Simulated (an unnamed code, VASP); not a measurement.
# BaO: VASP beside the unnamed code, part 2 of 2

Aim: how closely do two programs agree when they are given the same cell, functional and k mesh? The cell is taken from a series of VASP runs on this material, whose earlier steps may have relaxed, scaled or displaced it; both programs get it as it stands.

VASP 6.6.1 and the unnamed code.

So far. Step 4 (Comparison): A further unnamed-code single point at VASP's end cell gives -2.07 GPa where VASP has 0.00 GPa.

## (5) VASP: band structure, HSE06

Level of this step: HSE06; plane waves and PAW (Ba_sv, O) (VASP).

The same path points are solved in both programs, so levels can be compared one by one. The cell compared in this pair holds 42.48 Å³, against 41.15 Å³ for the pair before.

The run reads the wave functions of an earlier VASP run, which isn't shown here.

INCAR

```
SYSTEM = BaO
PREC = Accurate
ENCUT = 460
EDIFF = 1E-06
NELM = 100
ISMEAR = 0
SIGMA = 0.03
LREAL = .FALSE.
ALGO = Normal
LHFCALC = .TRUE.
AEXX = 0.25
GGA = PE
HFSCREEN = 0.2
LASPH = .TRUE.
NBANDS = 14
PRECFOCK = Fast
LORBIT = 11
LWAVE = .FALSE.
LCHARG = .FALSE.
KPAR = 4
```

POSCAR

```
BaO
1.0
    0.0000000000      2.7695000000      2.7695000000
    2.7695000000      0.0000000000      2.7695000000
    2.7695000000      2.7695000000      0.0000000000
Ba O
1 1
Direct
    0.0000000000      0.0000000000      0.0000000000
    0.5000000000      0.5000000000      0.5000000000
```

KPOINTS

```
Automatic mesh
0
Gamma
5 5 5
0 0 0
```

KPOINTS_OPT

```
Line mode
10
Line-mode
Reciprocal
  0.00000000   0.00000000   0.00000000 GAMMA
  0.50000000   0.00000000   0.50000000 X

  0.50000000   0.00000000   0.50000000 X
  0.50000000   0.25000000   0.75000000 W

  0.50000000   0.25000000   0.75000000 W
  0.37500000   0.37500000   0.75000000 K

  0.37500000   0.37500000   0.75000000 K
  0.00000000   0.00000000   0.00000000 GAMMA

  0.00000000   0.00000000   0.00000000 GAMMA
  0.50000000   0.50000000   0.50000000 L

  0.50000000   0.50000000   0.50000000 L
  0.62500000   0.25000000   0.62500000 U

  0.62500000   0.25000000   0.62500000 U
  0.50000000   0.25000000   0.75000000 W

  0.50000000   0.25000000   0.75000000 W
  0.50000000   0.50000000   0.50000000 L

  0.50000000   0.50000000   0.50000000 L
  0.37500000   0.37500000   0.75000000 K

  0.62500000   0.25000000   0.62500000 U
  0.50000000   0.00000000   0.50000000 X
```

The projector-augmented-wave data sets are Ba_sv and O (PBE family, release 64).

Run with:

```
$ mpirun -np 4 vasp_std
```

Numbers of over 12 decimals in the logs are rounded to 6 here.

The program printed:

```text
[banner, memory and clock lines left out]
running    4 mpi-ranks, on    1 nodes
[...]
LDA part: xc-table for (Slater+PW92), standard interpolation
 found WAVECAR, reading the header
 POSCAR, INCAR and KPOINTS ok, starting setup
[...]
reading WAVECAR
 the WAVECAR file was read successfully
 initial charge from wavefunction
 entering main loop
       N       E                     dE             d eps       ncg     rms          rms(c)
DAV:   1    -0.139262231540E+02   -0.13926E+02   -0.36844E-01   286   0.716E+00    0.127E+00
DAV:   2    -0.138816455526E+02    0.44578E-01   -0.10158E-01   310   0.295E+00    0.430E-01
DAV:   3    -0.138879407820E+02   -0.62952E-02   -0.13647E-02   328   0.907E-01    0.443E-01
DAV:   4    -0.138857669560E+02    0.21738E-02   -0.34679E-03   292   0.498E-01    0.155E-01
[...]
DAV:   8    -0.138857052146E+02    0.27841E-05   -0.95217E-06   316   0.303E-02    0.184E-02
DAV:   9    -0.138857064995E+02   -0.12849E-05   -0.34495E-06   298   0.180E-02    0.104E-02
DAV:  10    -0.138857073232E+02   -0.82372E-06   -0.71195E-07   230   0.846E-03
   1 F= -.13885707E+02 E0= -.13885707E+02  d E =-.804071E-24
 Start KPOINTS_OPT (optional k-point list driver)
k-point batch [1-10\100]
       N       E                     dE             ncg
DAV:   1    -0.388276325592E+03   -0.29852E+04      280
DAV:   2    -0.135140289957E+04   -0.96313E+03      364
DAV:   3    -0.143380749218E+04   -0.82405E+02      326
DAV:   4    -0.143513855571E+04   -0.13311E+01      342
DAV:   5    -0.143516030147E+04   -0.21746E-01      360
DAV:   6    -0.143516070866E+04   -0.40719E-03      356
DAV:   7    -0.143516071689E+04   -0.82324E-05      276
DAV:   8    -0.143516071713E+04   -0.23958E-06      170
[...]
k-point batch [91-100\100]
       N       E                     dE             ncg
DAV:   1    -0.528324055938E+03   -0.61732E+04      280
DAV:   2    -0.138991577800E+04   -0.86159E+03      360
DAV:   3    -0.145152439852E+04   -0.61609E+02      378
DAV:   4    -0.145266437807E+04   -0.11400E+01      384
DAV:   5    -0.145268541699E+04   -0.21039E-01      404
DAV:   6    -0.145268632764E+04   -0.91066E-03      396
DAV:   7    -0.145268636129E+04   -0.33642E-04      328
DAV:   8    -0.145268636194E+04   -0.65064E-06      280
```

Hardware: 4 MPI ranks of Intel Xeon 6975P-C (Granite Rapids), shared host.

OUTCAR, selected parts (step 5):

```text
 POSITION                                       TOTAL-FORCE (eV/Angst)
 -----------------------------------------------------------------------------------
      0.00000      0.00000      0.00000        -0.000000     -0.000000      0.000000
      2.76950      2.76950      2.76950         0.000000      0.000000     -0.000000
 -----------------------------------------------------------------------------------
    total drift:                                0.000000      0.000000      0.000000

  FREE ENERGIE OF THE ION-ELECTRON SYSTEM (eV)
  ---------------------------------------------------
  free  energy   TOTEN  =       -13.8857073232 eV

  energy  without entropy=      -13.8857073232  energy(sigma->0) =      -13.88570732

[... 3 further parts left out ...]
[key lines of the parts left out:]
E-fermi :   1.0220
```

The k-mesh is coarse for exact exchange; levels may shift by about 0.1 eV on a finer one.

## (6) the unnamed code: band structure, HSE06

The same cell, functional, mesh and smearing now go to the unnamed code, which takes its cutoff from its data sets.

The cell is taken from a series of VASP runs on this material, whose earlier steps may have relaxed, scaled or displaced it; both programs get it as it stands.

input.yaml

```yaml
crystal:
  lattice:
    - [0.0, 2.7695, 2.7695]
    - [2.7695, 0.0, 2.7695]
    - [2.7695, 2.7695, 0.0]
  atoms:
    - { symbol: Ba, position: [0.0, 0.0, 0.0] }
    - { symbol: O, position: [0.5, 0.5, 0.5] }
hamiltonian:
  xc: { exchange: pbe, correlation: pbe, exx: { coeff: 0.25, omega: 0.2 } }
  pseudopotentials: { kind: paw }
kpoints:
  mp_grid: { grid: [5, 5, 5] }
  band_path:
    path:
      - [0.0, 0.0, 0.0]
      - [0.5, 0.0, 0.5]
      - [0.5, 0.22222, 0.72222]
      - [0.40278, 0.34722, 0.75]
      - [0.125, 0.125, 0.25]
      - [0.27778, 0.27778, 0.27778]
      - [0.55556, 0.38889, 0.55556]
      - [0.58333, 0.25, 0.66667]
      - [0.5, 0.30556, 0.69444]
      - [0.48611, 0.48611, 0.52778]
      - [0.625, 0.25, 0.625]
      - [0.5, 0.0, 0.5]
    npoints: 1
scf:
  occupations: { method: gaussian, width: 0.03 }
  n_extra_bands: 7
output:
  forces: true
  stress: true
  eigenvalues: true
  write_density: true
  write_potential: true
  elf: true
  volumetric_format: npy
```

Run with:

```
$ dft run input.yaml --threads 4 --pin off --max-ram 9216MiB --backend cpu --events-out ev --progress --plain --runs-dir out
```

The program printed:

```text
[...]
--- Band table (eV; the first three rows and the last of 10) ---
  k-point 0: bands = [... 4 lower, -3.1118, 7.1321, 7.1321, 7.1321, 12.5810, 13.8187, 13.8187, 13.8187, ... 3 higher]
  k-point 1: bands = [... 4 lower, -3.1512, 6.4767, 6.7090, 6.7090, 13.4184, 14.1779, 14.5177, 14.5177, ... 3 higher]
  k-point 2: bands = [... 4 lower, -3.2127, 5.6767, 6.1252, 6.1252, 13.8610, 16.0711, 16.0711, 16.4597, ... 3 higher]
  k-point 9: bands = [... 4 lower, -3.2425, 6.2069, 7.0071, 7.3148, 12.8748, 14.7252, 16.2655, 17.9721, ... 3 higher]
[key lines of the parts left out:]
Free energy (F): -6524.117074 eV
Fermi energy:    9.326429 eV
P = ⅓ Tr σ = -0.3127 GPa (-3.127 kbar)
```

Run time: 52 s. Hardware: 4 threads of Arm Neoverse N1, shared host; peak memory 0.86 GiB.

## (7) Differences

What differs besides the data sets and the points named for the pairs above, as far as they apply: exact exchange at q = 0 is treated differently, which shows on coarse meshes; VASP keeps PBE cores, the unnamed code makes them for the functional; the cutoff is 420 eV in the unnamed code and 460 eV in VASP; VASP takes a coarser grid for exact exchange (PRECFOCK = Fast). Total energies have different zeros and are not compared.

The two programs side by side:

```tsv
quantity	unnamed code	VASP	difference
gap over the path points (eV)	3.336	3.269	+0.067
```

Levels at points of the path, from each program's valence-band top (eV; 3 filled, then empty):

```tsv
k (reciprocal lattice)	unnamed code	VASP
0.000 0.000 0.000	-0.50 -0.50 -0.50 4.95 6.19 6.19	-0.40 -0.40 -0.40 4.89 6.13 6.13
0.500 0.000 0.500	-0.24 -0.24 0.00 3.34 7.54 10.33	-0.18 -0.18 0.00 3.27 7.49 10.53
0.500 0.222 0.722	-1.43 -0.25 -0.20 5.49 6.49 8.43	-1.41 -0.23 -0.19 5.52 6.56 8.38
0.403 0.347 0.750	-1.13 -0.69 -0.16 4.83 7.75 8.59	-1.11 -0.67 -0.16 4.83 7.88 8.54
0.125 0.125 0.250	-1.27 -1.07 -0.52 5.66 6.30 6.68	-1.22 -1.02 -0.45 5.71 6.25 6.67
0.278 0.278 0.278	-1.52 -1.18 -1.18 5.87 7.47 7.47	-1.50 -1.15 -1.15 5.92 7.49 7.49
0.556 0.389 0.556	-1.68 -1.38 -1.09 6.28 7.38 9.02	-1.69 -1.38 -1.09 6.28 7.49 9.08
0.583 0.250 0.667	-1.21 -0.59 -0.17 4.91 7.54 8.56	-1.19 -0.57 -0.16 4.92 7.66 8.51
0.500 0.306 0.694	-1.50 -0.40 -0.39 6.05 6.15 8.70	-1.49 -0.39 -0.38 6.10 6.21 8.65
0.486 0.486 0.528	-2.04 -1.58 -1.56 6.42 8.49 8.84	-2.06 -1.58 -1.56 6.38 8.57 8.79
```

Among the levels compared at these points, filled levels agree within 99 meV and empty ones within 203 meV.

## (8) What came out

* difference in volume (relaxation of cell and atoms, LDA): -2.5 %
* difference in gap over the path points (band structure, HSE06): 0.067 eV

**Reading.** The difference in volume is -2.5 % (relaxation of cell and atoms, LDA), beyond the 1.2 % picked in this series as the mark of a large difference, as far as the stopping tolerances let one tell. A pressure difference of -2.07 GPa at VASP's end cell goes with -2.5 % of volume. How closely two codes agree says nothing of how well the functional describes the real material.

[Lines on the potential files, build, host, timing and source positions are cut from VASP's logs without a mark.]

[Logs are printed without paths, hosts, clocks, repeated set-up lines and the standing remarks that a program may print on its own settings, such as how far it seeks lower states.]

[Hosts, paths, dates, database ids (printed as entryN), source tags and the programs' standing remarks are cut or masked in the printed files.]
